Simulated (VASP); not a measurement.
HfTaCN under changes of volume

One of the cells (11.802 Å³/atom); the others are scaled copies at fixed shape and fractional positions:

```xyz
4
Lattice="1.6075 0.9281 5.2734 -1.6075 0.9281 5.2734 0.0000 -1.8562 5.2734" Properties=species:S:1:pos:R:3 pbc="T T T"
Ta    0.0000    0.0000    4.0129
Hf    0.0000    0.0000   11.8188
N     0.0000    0.0000    7.9375
C     0.0000    0.0000   15.7809
```

The cell comes from a database or a generator and needn't be the stable form of this composition.

- Program: VASP 6.6.1
- Functional: PBEsol
- Potentials or basis: VASP PAW PBE potentials, release 64 (Ta_pv, Hf_pv, N, C)
- Cutoff: 520 eV
- k mesh: 10 × 10 × 10
- Occupations: fermi-dirac, width 0.05 eV
- Spin: no spin polarisation

```tsv
volume (Å³/atom)	energy over the lowest point (meV/atom)	pressure (GPa)	largest force (eV/Å)
10.876	?	?	?
11.107	0.63	3.6	0.368
11.339	0.00	-2.8	0.254
11.802	24.27	-13.8	0.050
12.033	47.46	-18.4	0.045
12.264	77.01	-22.6	0.132
```

Problem. What does the run at 10.876 Å³/atom give?

Solution. Energy over the lowest point 11.09 meV/atom; pressure 10.8 GPa; largest force 0.489 eV/Å.

Worked out: A Birch-Murnaghan fit of order 3 (a polynomial in V^(-2/3)) to the other rows has its minimum at 11.24 Å³/atom with B0 = V·E''(V) = 310 GPa and B' = 4.1 at fixed shape and positions, which overstates the stiffness. It gives 11.03 meV/atom at 10.876 Å³/atom, against the run's 11.09, and -dE/dV = 10.8 GPa, against 10.8.

Energies are extrapolated to zero smearing.

Caveats: the PAW data sets were made with another functional, which shifts forces and pressure a little.

Run times: 6 timed runs behind this (PBEsol equation of state; inputs of 4 atoms) needed 93 s to 2.8 min of wall time each (median 2.2 min), on one MPI rank of Intel Xeon 6975P-C (Granite Rapids). Launch command: `mpirun -np 1 vasp_std > vasp.out`. The hosts were shared, so the times are rough.
